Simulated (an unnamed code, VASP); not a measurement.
# NaPt2I in two plane-wave programs

Aim: how closely do two programs agree when they are given the same cell, functional and k mesh? The cell is invented: other elements were put on sites of a known structure type. It may not be a known or stable phase. The cell is taken from a series of VASP runs on this material, whose earlier steps may have relaxed, scaled or displaced it; both programs get it as it stands.

Program: the unnamed code. Level of theory: plane waves, with VASP 6.6.1 beside it; zone-centre phonons at PBE. Results are calculated unless marked as measured.

## (1) Set-up

The structure is trigonal, space group P-3m1 (No. 164). The conventional cell has a = 4.801 Å, b = 4.801 Å, c = 5.885 Å, α = 90.00°, β = 90.00°, γ = 120.00°. Nearest to Na lie 2 I at 2.94 Å. Pt has 3 I at 2.78 Å and 3 Pt at 2.79 Å nearest. Nearest to I lie 6 Pt at 2.78 Å and 2 Na at 2.94 Å. Farther neighbours and most contacts between anions are not listed.

## (2) VASP: zone-centre phonons, PBE

Second derivatives magnify differences that forces hide, and they need a tight electronic threshold.

Lines of VASP's logs that name or quote its potential files are left out.

File INCAR:

```
SYSTEM = NaPt2I
PREC = Accurate
ENCUT = 400
EDIFF = 1E-08
NELM = 100
ISMEAR = 1
SIGMA = 0.2
LREAL = .FALSE.
ALGO = Normal
GGA = PE
NBANDS = 23
LORBIT = 11
LWAVE = .FALSE.
LCHARG = .FALSE.
KPAR = 2
IBRION = 8
ISIF = 2
```

File POSCAR:

```
NaPt2I
1.0
    4.8010783366      0.0000000000      0.0000000000
   -2.4005391683      4.1578557924      0.0000000000
    0.0000000000      0.0000000000      5.8848318102
Na Pt I
1 2 1
Direct
    0.0000000000      0.0000000000      0.5000000000
    0.3333333300      0.6666666700      0.0251689436
    0.6666666700      0.3333333300      0.9748310564
    0.0000000000      0.0000000000      0.0000000000
```

File KPOINTS:

```
Automatic mesh
0
Gamma
9 9 7
0 0 0
```

The projector-augmented-wave data sets are Na_pv, Pt and I (PBE family, release 64).

Run with:

```sh
$ mpirun -np 2 vasp_std
```

Numbers of over 12 decimals in the logs are rounded to 6 here.

What it wrote:

```text
[banner, memory and clock lines left out]
running    2 mpi-ranks, on    1 nodes
 distrk:  each k-point on    1 cores,    2 groups
 distr:  one band on    1 cores,    1 groups

 POSCAR found type information on POSCAR NaPtI
 POSCAR found :  3 types and       4 ions
 LDA part: xc-table for (Slater+PW92), standard interpolation
 POSCAR, INCAR and KPOINTS ok, starting setup
 FFT: planning ... GRIDC
 FFT: planning ... GRID_SOFT
 FFT: planning ... GRID
 WAVECAR not read
 entering main loop
       N       E                     dE             d eps       ncg     rms          rms(c)
DAV:   1     0.207943198106E+03    0.20794E+03   -0.13286E+04  3174   0.112E+03
DAV:   2     0.102339148904E+00   -0.20784E+03   -0.19242E+03  3537   0.280E+02
DAV:   3    -0.140794130325E+02   -0.14182E+02   -0.13510E+02  4020   0.733E+01
DAV:   4    -0.144044899479E+02   -0.32508E+00   -0.32432E+00  3601   0.121E+01
DAV:   5    -0.144143932945E+02   -0.99033E-02   -0.99020E-02  4475   0.214E+00    0.151E+01
DAV:   6    -0.141485094868E+02    0.26588E+00   -0.15592E-01  3681   0.252E+00    0.872E+00
DAV:   7    -0.140432921426E+02    0.10522E+00   -0.23595E-01  3714   0.318E+00    0.117E+00
DAV:   8    -0.140411894005E+02    0.21027E-02   -0.17614E-02  3777   0.783E-01    0.121E+00
DAV:   9    -0.140412370688E+02   -0.47668E-04   -0.20066E-03  3686   0.298E-01    0.729E-01
DAV:  10    -0.140419205389E+02   -0.68347E-03   -0.51050E-03  3258   0.371E-01    0.137E-01
DAV:  11    -0.140421178218E+02   -0.19728E-03   -0.25209E-04  3957   0.914E-02    0.127E-01
DAV:  12    -0.140422413294E+02   -0.12351E-03   -0.22710E-04  3356   0.741E-02    0.131E-01
DAV:  13    -0.140422397933E+02    0.15361E-05   -0.43374E-06  4085   0.138E-02    0.468E-02
DAV:  14    -0.140422403717E+02   -0.57839E-06   -0.30888E-06  3447   0.925E-03    0.280E-02
DAV:  15    -0.140422409703E+02   -0.59855E-06   -0.11376E-06  3538   0.520E-03    0.213E-02
DAV:  16    -0.140422411465E+02   -0.17618E-06   -0.78408E-08  3926   0.155E-03    0.643E-03
DAV:  17    -0.140422412540E+02   -0.10749E-06   -0.28056E-08  3501   0.857E-04    0.211E-03
DAV:  18    -0.140422412289E+02    0.25103E-07   -0.15248E-09  2350   0.230E-04    0.857E-04
DAV:  19    -0.140422412191E+02    0.97348E-08   -0.69922E-10  1832   0.159E-04
   1 F= -.14042241E+02 E0= -.14036176E+02  d E =-.181957E-01
 Linear response reoptimize wavefunctions to high precision
DAV:   1    -0.140422412202E+02   -0.10946E-08   -0.12037E-10  1986   0.733E-05
DAV:   2    -0.140422412202E+02   -0.22737E-10   -0.18711E-11  1769   0.321E-05
 Linear response DOF=           6
 Linear response progress:
  Degree of freedom:   1/  6
       N       E                     dE             d eps       ncg     rms          rms(c)
RMM:   1    -0.158403381395E+00   -0.15840E+00   -0.44104E-01  8106   0.340E+00
RMM:   2    -0.161895752133E+00   -0.34924E-02   -0.26480E-02 12118   0.634E-01    0.187E-02
RMM:   3    -0.162103014270E+00   -0.20726E-03   -0.18515E-03 13432   0.157E-01    0.808E-03
RMM:   4    -0.162104775543E+00   -0.17613E-05   -0.11106E-04 14648   0.410E-02    0.333E-03
RMM:   5    -0.162094608258E+00    0.10167E-04   -0.45183E-06 13638   0.117E-02    0.100E-03
RMM:   6    -0.162090401162E+00    0.42071E-05   -0.71154E-07 14508   0.426E-03    0.339E-04
RMM:   7    -0.162088403565E+00    0.19976E-05   -0.12936E-07 15407   0.171E-03    0.155E-04
RMM:   8    -0.162087703609E+00    0.69996E-06   -0.21729E-08 16265   0.694E-04    0.761E-05
RMM:   9    -0.162087530480E+00    0.17313E-06   -0.20406E-09 17098   0.265E-04    0.335E-05
RMM:  10    -0.162087471568E+00    0.58913E-07    0.68781E-10 16874   0.134E-04    0.646E-06
RMM:  11    -0.162087476040E+00   -0.44726E-08    0.16316E-09 16835   0.755E-05    0.613E-06
 first order change of Fermi-energy   0.28773E-04
 force on displaced ion       1 direction 1 :   0.579   0.000   0.000
 Linear response progress:
  Degree of freedom:   2/  6
       N       E                     dE             d eps       ncg     rms          rms(c)
RMM:   1    -0.158569717255E+00   -0.15857E+00   -0.28368E-01  3410   0.538E+00
RMM:   2    -0.162114439855E+00   -0.35447E-02   -0.21150E-02  5106   0.633E-01    0.348E-02
RMM:   3    -0.162329713683E+00   -0.21527E-03   -0.22483E-03  5964   0.186E-01    0.159E-02
RMM:   4    -0.162347127545E+00   -0.17414E-04   -0.18043E-04  6637   0.574E-02    0.599E-03
RMM:   5    -0.162346156644E+00    0.97090E-06   -0.49976E-06  6725   0.143E-02    0.303E-03
RMM:   6    -0.162344474882E+00    0.16818E-05   -0.10037E-06  6469   0.607E-03    0.116E-03
RMM:   7    -0.162343468180E+00    0.10067E-05   -0.16221E-07  6744   0.245E-03    0.601E-04
RMM:   8    -0.162341694495E+00    0.17737E-05   -0.41825E-08  6110   0.162E-03    0.119E-04
RMM:   9    -0.162341091602E+00    0.60289E-06   -0.15994E-08  6870   0.755E-04    0.677E-05
RMM:  10    -0.162340804952E+00    0.28665E-06    0.99402E-10  6865   0.404E-04    0.209E-05
RMM:  11    -0.162340813006E+00   -0.80538E-08    0.10122E-08  7316   0.215E-04    0.152E-05
 first order change of Fermi-energy   0.28204E-03
 force on displaced ion       1 direction 3 :  -0.000   0.000  -3.593
 Linear response progress:
  Degree of freedom:   3/  6
       N       E                     dE             d eps       ncg     rms          rms(c)
RMM:   1    -0.266667979376E+00   -0.26667E+00   -0.26666E-01 23207   0.274E+00
RMM:   2    -0.261066129269E+00    0.56019E-02   -0.11631E-02 25762   0.491E-01    0.122E-01
RMM:   3    -0.261425560963E+00   -0.35943E-03   -0.62343E-04 26250   0.110E-01    0.658E-02
RMM:   4    -0.261696656892E+00   -0.27110E-03   -0.32802E-05 25453   0.303E-02    0.206E-02
RMM:   5    -0.261804968669E+00   -0.10831E-03   -0.43331E-06 26518   0.137E-02    0.304E-03
RMM:   6    -0.261787541966E+00    0.17427E-04   -0.31400E-07 26925   0.419E-03    0.129E-03
RMM:   7    -0.261783470538E+00    0.40714E-05   -0.14196E-06 26076   0.158E-03    0.525E-04
RMM:   8    -0.261782986932E+00    0.48361E-06    0.69561E-10 25354   0.758E-04    0.223E-04
RMM:   9    -0.261779956349E+00    0.30306E-05   -0.12491E-07 25929   0.344E-04    0.803E-05
RMM:  10    -0.261780233774E+00   -0.27743E-06   -0.41315E-08 27734   0.140E-04    0.282E-05
RMM:  11    -0.261780507990E+00   -0.27422E-06   -0.85089E-09 25538   0.740E-05    0.115E-05
RMM:  12    -0.261780577465E+00   -0.69476E-07    0.28473E-09 28008   0.327E-05    0.374E-06
RMM:  13    -0.261780583084E+00   -0.56185E-08    0.12889E-08 27049   0.156E-05    0.123E-06
 first order change of Fermi-energy   0.19620E-04
 force on displaced ion       2 direction 1 :  -4.861   0.014  -0.001
 Linear response progress:
  Degree of freedom:   4/  6
       N       E                     dE             d eps       ncg     rms          rms(c)
RMM:   1    -0.273622609963E+00   -0.27362E+00   -0.25719E-01  5436   0.272E+00
RMM:   2    -0.272341344673E+00    0.12813E-02   -0.95439E-03  6465   0.442E-01    0.160E-01
RMM:   3    -0.272397753264E+00   -0.56409E-04   -0.38509E-04  5788   0.102E-01    0.889E-02
RMM:   4    -0.272919617956E+00   -0.52186E-03   -0.44535E-04  5671   0.967E-02    0.192E-02
RMM:   5    -0.272929927158E+00   -0.10309E-04   -0.25400E-05  6122   0.280E-02    0.116E-02
RMM:   6    -0.272897511256E+00    0.32416E-04   -0.12244E-05  5721   0.155E-02    0.383E-03
RMM:   7    -0.272881637998E+00    0.15873E-04   -0.85594E-07  6221   0.516E-03    0.191E-03
RMM:   8    -0.272855460327E+00    0.26178E-04   -0.21513E-07  5885   0.238E-03    0.822E-04
RMM:   9    -0.272841974168E+00    0.13486E-04   -0.79332E-08  5558   0.154E-03    0.373E-04
RMM:  10    -0.272842987299E+00   -0.10131E-05    0.13262E-07  6251   0.529E-04    0.187E-04
RMM:  11    -0.272845413838E+00   -0.24265E-05   -0.38219E-08  5909   0.318E-04    0.404E-05
RMM:  12    -0.272845583632E+00   -0.16979E-06   -0.16983E-09  6327   0.120E-04    0.120E-05
RMM:  13    -0.272845666167E+00   -0.82535E-07   -0.20780E-08  6710   0.413E-05    0.477E-06
RMM:  14    -0.272845629301E+00    0.36867E-07    0.56961E-09  6720   0.150E-05    0.296E-06
RMM:  15    -0.272845599035E+00    0.30266E-07   -0.15610E-09  5972   0.103E-05    0.839E-07
RMM:  16    -0.272845600400E+00   -0.13653E-08   -0.81843E-10  5271   0.565E-06    0.465E-07
 first order change of Fermi-energy   0.12554E+00
 force on displaced ion       2 direction 3 :  -0.000   0.000  -0.160
 Linear response progress:
  Degree of freedom:   5/  6
       N       E                     dE             d eps       ncg     rms          rms(c)
RMM:   1    -0.783492810495E-01   -0.78349E-01    0.12078E-01 18461   0.104E+00
RMM:   2    -0.788646426464E-01   -0.51536E-03   -0.46505E-03 14752   0.274E-01    0.148E-01
RMM:   3    -0.786499526717E-01    0.21469E-03   -0.30317E-04 14939   0.801E-02    0.980E-02
RMM:   4    -0.784886679045E-01    0.16128E-03   -0.69271E-05 14176   0.422E-02    0.150E-02
RMM:   5    -0.784882415158E-01    0.42639E-06   -0.10705E-05 15469   0.128E-02    0.768E-03
RMM:   6    -0.784918260731E-01   -0.35846E-05    0.10512E-07 14723   0.508E-03    0.228E-03
RMM:   7    -0.784925311310E-01   -0.70506E-06    0.12736E-07 16139   0.176E-03    0.830E-04
RMM:   8    -0.784921566122E-01    0.37452E-06   -0.49595E-08 14771   0.481E-04    0.488E-04
RMM:   9    -0.784922413499E-01   -0.84738E-07   -0.12023E-09 14177   0.249E-04    0.317E-05
RMM:  10    -0.784922818613E-01   -0.40511E-07   -0.34702E-08 15886   0.681E-05    0.143E-05
RMM:  11    -0.784923197887E-01   -0.37927E-07    0.10293E-08 14688   0.250E-05    0.681E-06
RMM:  12    -0.784923245824E-01   -0.47936E-08    0.14062E-08 15014   0.100E-05    0.286E-06
 first order change of Fermi-energy   0.17993E-02
 force on displaced ion       4 direction 1 :  -0.602   0.000   0.000
 Linear response progress:
  Degree of freedom:   6/  6
       N       E                     dE             d eps       ncg     rms          rms(c)
RMM:   1    -0.905169722545E-01   -0.90517E-01    0.63315E-02  7973   0.957E-01
RMM:   2    -0.904124354255E-01    0.10454E-03   -0.19094E-03  6398   0.212E-01    0.770E-02
RMM:   3    -0.903697317662E-01    0.42704E-04   -0.12855E-04  6570   0.593E-02    0.402E-02
RMM:   4    -0.903752819359E-01   -0.55502E-05   -0.32139E-05  6138   0.325E-02    0.900E-03
RMM:   5    -0.903859598925E-01   -0.10678E-04   -0.54170E-06  6250   0.143E-02    0.503E-03
RMM:   6    -0.903946802513E-01   -0.87204E-05   -0.78384E-07  6264   0.509E-03    0.226E-03
RMM:   7    -0.903963579182E-01   -0.16777E-05   -0.94815E-08  6069   0.164E-03    0.295E-04
RMM:   8    -0.903958122703E-01    0.54565E-06    0.41167E-10  6410   0.442E-04    0.128E-04
RMM:   9    -0.903956280427E-01    0.18423E-06   -0.31504E-08  6184   0.179E-04    0.362E-05
RMM:  10    -0.903957815954E-01   -0.15355E-06   -0.68279E-08  6374   0.767E-05    0.210E-05
RMM:  11    -0.903959230696E-01   -0.14147E-06   -0.18964E-08  6075   0.366E-05    0.822E-06
RMM:  12    -0.903959506093E-01   -0.27540E-07    0.37772E-08  6255   0.163E-05    0.439E-06
RMM:  13    -0.903959523153E-01   -0.17060E-08    0.63350E-09  6352   0.765E-06    0.106E-06
 first order change of Fermi-energy   0.14671E-03
 force on displaced ion       4 direction 3 :   0.000  -0.000  -3.280
 Linear response finished
```

(Part 1 of 2 ends here.)

[Lines on the potential files, build, host, timing and source positions are cut from VASP's logs without a mark.]

[Logs are printed without paths, hosts, clocks, repeated set-up lines and the standing remarks that a program may print on its own settings, such as how far it seeks lower states.]

[Hosts, paths, dates, database ids (printed as entryN), source tags and the programs' standing remarks are cut or masked in the printed files.]
